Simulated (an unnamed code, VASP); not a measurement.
**NaCl: VASP beside the unnamed code**

Aim: how closely do two programs agree when they are given the same cell, functional and k mesh? The cell is taken from a series of runs on this material, whose earlier steps may have relaxed, scaled, displaced or heated it; both programs get it as it stands.

Main program and level: unnamed code; plane waves, with VASP 6.6.1 beside it; PBEsol.

### Step 1. Starting point

Symmetry: Fm-3m, No. 225, cubic system. Conventional cell: a = 5.620 Å, b = 5.620 Å, c = 5.620 Å, α = 90.00°, β = 90.00°, γ = 90.00°. Nearest to Na lie 6 Cl at 2.81 Å. Cl has 6 Na at 2.81 Å nearest. Farther neighbours and most contacts between anions are not listed.

### Step 2. The unnamed code: zone-centre phonons, PBEsol

The unnamed code runs on its default PAW (the set named soft_2) files.

Second derivatives magnify differences that forces hide, and they need a tight electronic threshold.

Input file input.yaml:

```yaml
crystal:
  lattice:
    - [0.0, 2.81, 2.81]
    - [2.81, 0.0, 2.81]
    - [2.81, 2.81, 0.0]
  atoms:
    - { symbol: Na, position: [0.0, 0.0, 0.0] }
    - { symbol: Cl, position: [0.5, 0.5, 0.5] }
kpoints:
  mp_grid: { grid: [8, 8, 8] }
hamiltonian:
  xc: pbesol
scf:
  occupations: { method: fixed }
output:
  eigenvalues: true
phonons:
  method: dfpt
  qmesh: [4, 4, 4]
  temperatures: { t_max: 1000, t_step: 50 }
  qpath:
    path:
      - [[0.0, 0.0, 0.0], [0.5, 0.0, 0.5], [0.625, 0.25, 0.625]]
      - [[0.375, 0.375, 0.75], [0.0, 0.0, 0.0], [0.5, 0.5, 0.5], [0.5, 0.25, 0.75], [0.5, 0.0, 0.5]]
    npoints: 10
```

Launch:

```sh
dft run input.yaml --threads 4 --pin off --max-ram 7168MiB --backend cpu --events-out ev --progress --plain --runs-dir out
```

Numbers of over 12 decimals in the logs are rounded to 6 here.

Output:

```text
Engine: dft, x86_64-unknown-linux-gnu
Pseudopotentials: kind: paw
Pseudopotential: Na, paw, valence charge 9, recommended cutoff 420 eV (normal), Na.paw
Pseudopotential: Cl, paw, valence charge 7, recommended cutoff 420 eV (normal), Cl.paw
Functional definition: PBEsol
  exchange = pbesol_x
  correlation = pbesol_c
Crystal: 2 atoms, lattice volume = 44.376 Å³
Basis set: ecut = 420 eV, 893 PW (Γ), exchange–correlation on 54×54×54 points (8 copies of the dense FFT grid, shifted against one another)
Bands: 12, of which v1, the nominal top of the filled ones, is band 8 counted from 1 (7 counted from 0)
Symmetry: 48 space group operations
k-points: 29 of 512
Non-local potential: Na, projectors of the file, l = 0: 3, l = 1: 2, l = 2: 1
Non-local potential: Cl, projectors of the file, l = 0: 2, l = 1: 2, l = 2: 2
PAW form: soft (Blöchl's): semilocal exchange-correlation on the pseudo side does not see the compensation charge
PAW frozen core: Na, regenerated for the run's functional, and the local potential with it (the file was generated under x = pbe(κ = 0.804, μ = 0.219515), c = pbe(β = 0.066725))
PAW frozen core: Cl, regenerated for the run's functional, and the local potential with it (the file was generated under x = pbe(κ = 0.804, μ = 0.219515), c = pbe(β = 0.066725))
PAW one-centre angular grid: Na, 110 points (default); XC on 64 Gauss nodes
PAW one-centre angular grid: Cl, 110 points (default); XC on 64 Gauss nodes
Initial density: superposition of atomic densities (neutral atoms: chi_scale 0, normalization atom), corrected by the library's trained network
Initial wavefunctions: pseudopotential atomic-orbital guess
Functional: x = pbesol(κ = 0.804, μ = 0.123457), c = pbesol(β = 0.046)
SCF iter   1: F=—  HF=-2540.289232 eV  |F-HF|=—  |Δ(HF+E_count)|=         —  Δρ=2.82e-3  dr2=3.78e-3  ethr=1.77e-3  ⟨swp⟩=4.9  Hψ=1763  notcnv=0  defer=45
preconditioner: auto → none  [insulator: Δε(μ)=4.919 eV  Ē_g=20.722 eV  n_scr=14 (ndim 8)  ℏωp=20.9 eV  f_vac=0.032  ε∞_Penn≈2.0]
SCF iter   2: F=—  HF=-2540.286547 eV  |F-HF|=—  |Δ(HF+E_count)|=   2.68e-3  Δρ=1.24e-3  dr2=8.89e-4  ethr=2.36e-5  ⟨swp⟩=2.8  Hψ=851  notcnv=0  defer=55
SCF iter   3: F=—  HF=-2540.286507 eV  |F-HF|=—  |Δ(HF+E_count)|=   3.97e-5  Δρ=8.65e-4  dr2=4.70e-4  ethr=5.56e-6  ⟨swp⟩=2.0  Hψ=525  notcnv=0  defer=55
SCF iter   4: F=—  HF=-2540.286345 eV  |F-HF|=—  |Δ(HF+E_count)|=   1.62e-4  Δρ=2.21e-4  dr2=2.57e-5  ethr=2.94e-6  ⟨swp⟩=2.0  Hψ=465  notcnv=0  defer=55
SCF iter   5: F=—  HF=-2540.286336 eV  |F-HF|=—  |Δ(HF+E_count)|=   8.92e-6  Δρ=3.90e-5  dr2=1.24e-6  ethr=1.61e-7  ⟨swp⟩=2.0  Hψ=464  notcnv=0
SCF iter   6: F=—  HF=-2540.286338 eV  |F-HF|=—  |Δ(HF+E_count)|=   2.46e-6  Δρ=9.57e-6  dr2=7.43e-8  ethr=7.72e-9  ⟨swp⟩=2.0  Hψ=430  notcnv=0
SCF iter   7: F=—  HF=-2540.286338 eV  |F-HF|=—  |Δ(HF+E_count)|=   1.05e-8  Δρ=1.60e-6  dr2=2.15e-9  ethr=4.64e-10  ⟨swp⟩=2.0  Hψ=461  notcnv=0
SCF iter   8: F=—  HF=-2540.286338 eV  |F-HF|=—  |Δ(HF+E_count)|=  3.27e-10  Δρ=1.72e-7  dr2=2.34e-11  ethr=1.34e-11  ⟨swp⟩=2.0  Hψ=452  notcnv=0
SCF iter   9: F=-2540.286338 eV  HF=-2540.286338 eV  |F-HF|=4.55e-13  |Δ(HF+E_count)|=  1.36e-11  Δρ=8.71e-9  dr2=5.56e-14  ethr=1.00e-12  ⟨swp⟩=6.0  Hψ=1684  notcnv=0
SCF 1 converged in 9 iterations: F = -2540.286338 eV  dr2 = 5.56e-14
  greatest PAW one-centre occupation: 0.999 electrons in one spin orbital (limit 2), on the Na atom at site 0 (counted from 0), in its partial waves of l = 0
k-points: 59 of 512 (irreducible under 8 space group operations, time reversal used)
Initial density: read from a saved state, or passed on in memory by an earlier SCF of this step, an earlier step, the calling program or the single point that the run made first
iter 1 solved again at ethr=4.60e-6 eV; its pass at ethr=3.10e-3 eV (dr2=7.37e-4 eV) is discarded
SCF iter   1: F=—  HF=-2540.286334 eV  |F-HF|=—  |Δ(HF+E_count)|=         —  Δρ=3.91e-6  dr2=9.10e-9  ethr=4.60e-6  ⟨swp⟩=3.0  Hψ=5328  notcnv=0  defer=114
eigensolver tolerance schedule: the retry pair's looser diagonalisation over-reported the residual by 80955.71 of it (diagonalisation noise at an unbounded share of the residual, at the tolerance the schedule requests for it); recorded, not acted on — ethr = c·dr2/N_el stays at c = 1.0e-1
preconditioner: auto → none  [insulator: Δε(μ)=4.975 eV  Ē_g=20.759 eV  n_scr=14 (ndim 8)  ℏωp=20.9 eV  f_vac=0.021  ε∞_Penn≈2.0]
SCF iter   2: F=—  HF=-2540.286338 eV  |F-HF|=—  |Δ(HF+E_count)|=   4.89e-6  Δρ=4.21e-6  dr2=1.08e-8  ethr=5.69e-11  ⟨swp⟩=3.0  Hψ=1377  notcnv=0  defer=71
SCF iter   3: F=—  HF=-2540.286338 eV  |F-HF|=—  |Δ(HF+E_count)|=   3.03e-9  Δρ=1.98e-6  dr2=2.38e-9  ethr=5.69e-11  ⟨swp⟩=2.1  Hψ=832  notcnv=0  defer=71
SCF iter   4: F=—  HF=-2540.286338 eV  |F-HF|=—  |Δ(HF+E_count)|=  6.48e-10  Δρ=1.03e-6  dr2=6.40e-10  ethr=1.49e-11  ⟨swp⟩=1.0  Hψ=710  notcnv=0  defer=71
SCF iter   5: F=—  HF=-2540.286338 eV  |F-HF|=—  |Δ(HF+E_count)|=  1.11e-10  Δρ=7.67e-7  dr2=3.49e-10  ethr=4.00e-12  ⟨swp⟩=1.0  Hψ=708  notcnv=0  defer=71
SCF iter   6: F=—  HF=-2540.286338 eV  |F-HF|=—  |Δ(HF+E_count)|=  8.09e-11  Δρ=4.35e-7  dr2=1.13e-10  ethr=2.18e-12  ⟨swp⟩=1.0  Hψ=708  notcnv=0  defer=71
[...]
DFPT response loops at q = (0, -0.5, -0.5) (fractional): mixed as the last ones told, above
NSCF: frozen V_eff on 328 k-points
DFPT response loops at q = (0.25, -0.5, -0.25) (fractional): mixed as the last ones told, above
SCF converged after 9 iterations
Free energy (F): -2540.286338 eV
Harris-Foulkes:  -2540.286338 eV  (|F-HF|=4.55e-13)
Internal energy: -2540.286338 eV  (E = F + TS)
E sigma→0 (E₀):  -2540.286338 eV
Fermi energy:    1.128885 eV
--- Per-component energies (eV) ---
  E_band       = -232.670628
  E_kinetic    = 282.527826
  E_local      = -1524.123584  (includes V_loc(G=0)·N_el)
  E_nonlocal   = 144.804860
  E_hartree    = 536.135121
  E_xc         = -144.956051
  E_vxc        = -171.796423  (∫ρ·V_xc dr)
  E_paw        = -895.322557  (= ΣΔE_a)
  E_vpaw       = -36.353629  (= ΣTr[D̂ρ^β])
  E_aug_tail   = 0.000077  (compensation charges beyond the density's cutoff)
  E_ewald      = -939.485157
  E_core_change = 0.133126  (= ΣΔE_core)
  E_smearing   = -0.000000  (= −TS)
  E_closure    = 0.000000  (closes the sum)
  Σ components = -2540.286338   (vs F -2540.286338, Δ=0.00e0)
--- Band table (eV; the first three rows and the last of 29) ---
  k-point 0: bands = [... 4 lower, -11.5366, 1.1289, 1.1289, 1.1289, 6.1036, 12.0354, 12.0354, 12.0354]
  k-point 1: bands = [... 4 lower, -11.4874, 0.7421, 1.0864, 1.0864, 6.6116, 11.4963, 12.2291, 12.2291]
  k-point 2: bands = [... 4 lower, -11.3652, -0.0146, 0.9871, 0.9871, 7.5857, 10.9642, 12.3304, 12.3304]
  k-point 28: bands = [... 4 lower, -11.1158, -0.1100, -0.1100, 0.3462, 9.8870, 10.6487, 10.6487, 12.3556]
--- Phonons (Γ-DFPT): 2 representative perturbations + reference (Σ response iterations 6) ---
  ASR residual: 4.377e-5 → 0.000e0 eV/Å²; symmetrization residual: 5.419e-6 eV/Å²
  ASR residual per site (eV/Å²): 4.38e-5 2.91e-5
  Γ frequencies (cm⁻¹): 0.00 0.00 0.00 162.32 162.32 162.32
  Unit cell's response to a homogeneous field, on a k mesh of 8×8×8: 1 representative field direction (Σ response iterations 7)
  ε∞ (high-frequency dielectric tensor):
        2.557732    -0.000000    -0.000000
        0.000000     2.557732    -0.000000
       -0.000000    -0.000000     2.557732
  ε⁰ (static dielectric tensor): not given — the deck does not say what the cell's rigid motions are, and on a molecule in a box or a wire the rigid rotations would enter the sum over the modes at Γ. For a crystal or a slab, whose only rigid motions are the translations, set phonons.rigid_motions: translations.
  Born effective charges Z* (e; rows j = field, columns β = displacement):
    site 0:
         1.09445    0.00000   -0.00000
         0.00000    1.09445    0.00000
         0.00000   -0.00000    1.09445
    site 1:
        -1.09445   -0.00000    0.00000
         0.00000   -1.09445   -0.00000
         0.00000    0.00000   -1.09445
  Z* charge neutrality: 1.858e-5 e pre-enforcement
  k-mesh period / interband length: 31.8 Å / 1.31 Å = 24.22 at k = (0.0000, 0.0000, 0.0000), direct gap 4.975 eV — 14 or more, which is no proof of convergence
  optical modes at Γ without the LO–TO term, one row a degenerate level:
      ω (cm⁻¹)  modes    IR ((D/Å)²/amu)
        162.32      3             5.9447
  optical modes at Γ + LO–TO along q̂ = [1.0000, 0.0000, 0.0000]:
      ω (cm⁻¹)  modes    IR ((D/Å)²/amu)
        162.32      2             3.9631
        252.16      1             1.9816
  optical modes at Γ + LO–TO along q̂ = [0.0000, 1.0000, 0.0000]:
      ω (cm⁻¹)  modes    IR ((D/Å)²/amu)
        162.32      2             3.9631
        252.16      1             1.9816
  optical modes at Γ + LO–TO along q̂ = [0.0000, 0.0000, 1.0000]:
      ω (cm⁻¹)  modes    IR ((D/Å)²/amu)
        162.32      2             3.9631
        252.16      1             1.9816
--- Phonons (arbitrary-q DFPT): 8 irreducible q on the 4×4×4 mesh ---
  q = [0.0000, 0.0000, 0.0000] (star 1, of the zone-centre solve; hermiticity 8.02e-6, symmetrization 3.86e-12): -0.00 0.00 0.00 162.32 162.32 162.32
  q = [0.0000, 0.0000, 0.2500] (star 8, 2 solved perturbations on 288 of 512 k-point pairs; hermiticity 1.47e-6, symmetrization 5.28e-13): 69.25 69.25 105.64 153.87 153.87 240.21
  q = [0.0000, 0.0000, -0.5000] (star 4, 2 solved perturbations on 150 of 512 k-point pairs; hermiticity 2.01e-13, symmetrization 4.73e-13): 112.55 112.55 133.63 133.63 169.08 213.98
  q = [0.0000, 0.2500, 0.2500] (star 6, 4 solved perturbations in 528 linear systems a pass and spin channel, the states on 164 of 512 k-point pairs; hermiticity 1.63e-6, symmetrization 5.29e-13): 60.04 60.04 129.04 166.37 166.37 202.70
  q = [0.0000, 0.2500, -0.5000] (star 24, 4 solved perturbations in 1600 linear systems a pass and spin channel, the states on 512 of 512 k-point pairs; hermiticity 9.15e-7, symmetrization 5.13e-13): 92.67 119.51 133.65 156.69 168.98 186.54
  q = [0.0000, 0.2500, -0.2500] (star 12, 4 solved perturbations in 904 linear systems a pass and spin channel, the states on 288 of 512 k-point pairs; hermiticity 2.37e-6, symmetrization 3.13e-13): 93.75 112.11 133.64 147.24 171.01 199.67
  q = [0.0000, -0.5000, -0.5000] (star 3, 4 solved perturbations in 308 linear systems a pass and spin channel, the states on 95 of 512 k-point pairs; hermiticity 1.19e-6, symmetrization 6.61e-13): 81.33 81.33 135.79 170.32 170.32 180.74
  q = [0.2500, -0.5000, -0.2500] (star 6, 4 solved perturbations in 502 linear systems a pass and spin channel, the states on 164 of 512 k-point pairs; hermiticity 3.86e-6, symmetrization 6.30e-13): 114.55 114.55 132.59 152.65 175.56 175.56
  sum rule: each row above includes the acoustic sum rule's correction from the zone centre's row sums; it moved no ω² by more than (0.72 cm⁻¹)²
  mesh force constants: q→R imaginary residual 3.69e-18; ASR residual 4.377e-5 → 0.000e0 eV/Å²; symmetrization residual 2.220e-15 eV/Å²
  interpolated dispersion: 63 rows × 6 modes
  density of states and harmonic sums: on the 20×20×20 q-mesh, interpolated from the force constants of a 4×4×4 supercell (with the dipole–dipole term)
  largest difference from the sums on the solved wave vectors: F 1.24e-2 eV, S 1.64e-5 and C_V 4.00e-6 eV/K
  zero-point energy: 0.052043 eV/cell   skipped modes (ω ≤ 0): 3   left out of the sums: 6.25e-5 of the cell's modes: C_V's classical limit lies that fraction below 3 k_B per atom; for a crystal, a wire or a layer, F and S can be off by more, and a phonons.interpolated_qmesh denser along its periods is the remedy for the sampling
```

It took 41 s on 4 threads of Intel Xeon Platinum 8375C at 2.90GHz (Ice Lake), shared host; peak memory 0.91 GiB.

In the SCF lines HF is the Harris–Foulkes energy and dr2 the Hartree energy of the density residual, in eV; the loop may stop once dr2 is under the threshold and the program's other checks hold. Hψ counts applications of the Hamiltonian.

(Continued in part 2 of 2.)

[Lines on the potential files, build, host, timing and source positions are cut from VASP's logs without a mark.]

[Logs are printed without paths, hosts, clocks, repeated set-up lines and the standing remarks that a program may print on its own settings, such as how far it seeks lower states.]

[Hosts, paths, dates, database ids (printed as entryN), source tags and the programs' standing remarks are cut or masked in the printed files.]

[VASP runs that did not converge can be left out without a line of their own.]
